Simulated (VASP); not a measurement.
A run of VASP 6.6.1 is set up as follows.

File INCAR:

```
PREC = Accurate
ENCUT = 520
EDIFF = 1E-7
ISMEAR = 0
SIGMA = 0.1
LREAL = False
LASPH = True
NELM = 100
ALGO = Normal
ISIF = 2
LWAVE = False
LCHARG = False
LMAXMIX = 4
METAGGA = RTPSS
LMIXTAU = True
IVDW = 11
VDW_S6 = 1.0
VDW_S8 = 1.3666
VDW_SR = 1.3491
VDW_SR8 = 1.0
NBANDS = 26
```

The input KPOINTS:

```
Automatic mesh
0
Gamma
  7 7 7
```

File POSCAR:

```
SiAu3
1.0
    0.0000000000      3.2857340000      3.2857340000
    3.2857340000      0.0000000000      3.2857340000
    3.2857340000      3.2857340000      0.0000000000
Au Si
3 1
Direct
    0.5018620000      0.5000510000      0.5012770000
    0.7461440000      0.7529500000      0.7533400000
    0.2489920000      0.2532300000      0.2528200000
    0.0002430000      0.0059560000     -0.0037160000
```

File KPOINTS_OPT:

```
path GXWKGLUWLK,UX
20
line-mode
reciprocal
 0.0000000000  0.0000000000  0.0000000000  G
 0.5000000000  0.0000000000  0.5000000000  X

 0.5000000000  0.0000000000  0.5000000000  X
 0.5000000000  0.2500000000  0.7500000000  W

 0.5000000000  0.2500000000  0.7500000000  W
 0.3750000000  0.3750000000  0.7500000000  K

 0.3750000000  0.3750000000  0.7500000000  K
 0.0000000000  0.0000000000  0.0000000000  G

 0.0000000000  0.0000000000  0.0000000000  G
 0.5000000000  0.5000000000  0.5000000000  L

 0.5000000000  0.5000000000  0.5000000000  L
 0.6250000000  0.2500000000  0.6250000000  U

 0.6250000000  0.2500000000  0.6250000000  U
 0.5000000000  0.2500000000  0.7500000000  W

 0.5000000000  0.2500000000  0.7500000000  W
 0.5000000000  0.5000000000  0.5000000000  L

 0.5000000000  0.5000000000  0.5000000000  L
 0.3750000000  0.3750000000  0.7500000000  K

 0.6250000000  0.2500000000  0.6250000000  U
 0.5000000000  0.0000000000  0.5000000000  X
```

Potentials or basis: VASP PAW PBE potentials, release 64 (Au, Si).

Command:

```console
$ cat potpaw_PBE.64/Au/POTCAR potpaw_PBE.64/Si/POTCAR > POTCAR
$ mpirun -np 1 vasp_std > vasp.out
```

Problem. What does it give for the band gap along the path?

Solution. None (metal or under the smearing width).

Problem. What does it give for the dispersion energy per atom?

Solution. -0.723 eV.

Problem. Estimate the largest force.

Solution. 0.090 eV/Å.

Levels at the corners of the path, in eV from the Fermi level:
```csv
point,band 17,band 18,band 19,band 20,band 21,band 22
Γ,-1.88,1.75,1.75,1.75,2.56,3.94
X,-2.68,-2.62,-2.61,0.37,1.12,5.97
X,-2.68,-2.62,-2.61,0.37,1.12,5.97
W,-2.54,-2.53,-2.53,3.23,3.56,3.87
W,-2.54,-2.53,-2.53,3.23,3.56,3.87
K,-2.82,-2.41,-1.29,0.63,3.46,4.98
K,-2.82,-2.41,-1.29,0.63,3.46,4.98
Γ,-1.88,1.75,1.75,1.75,2.56,3.94
Γ,-1.88,1.75,1.75,1.75,2.56,3.94
L,-2.66,-0.53,1.64,1.66,2.85,2.89
L,-2.66,-0.53,1.64,1.66,2.85,2.89
U,-2.82,-2.41,-1.29,0.63,3.46,4.98
U,-2.82,-2.41,-1.29,0.63,3.46,4.98
W,-2.54,-2.53,-2.53,3.23,3.56,3.87
W,-2.54,-2.53,-2.53,3.23,3.56,3.87
L,-2.66,-0.53,1.64,1.66,2.85,2.89
L,-2.66,-0.53,1.64,1.66,2.85,2.89
K,-2.82,-2.41,-1.29,0.63,3.46,4.98
U,-2.82,-2.41,-1.29,0.63,3.46,4.98
X,-2.68,-2.62,-2.61,0.37,1.12,5.97
```

Caveat: the PAW data sets were made with another functional, which shifts forces and pressure a little; spin-orbit coupling is left out, which moves the levels of the heavy elements.

Cost: the revTPSS+D3 band structure behind this (4 atoms in its input) took 13 min of wall time on one MPI rank of Intel Xeon 6975P-C (Granite Rapids). The host was shared with other jobs.
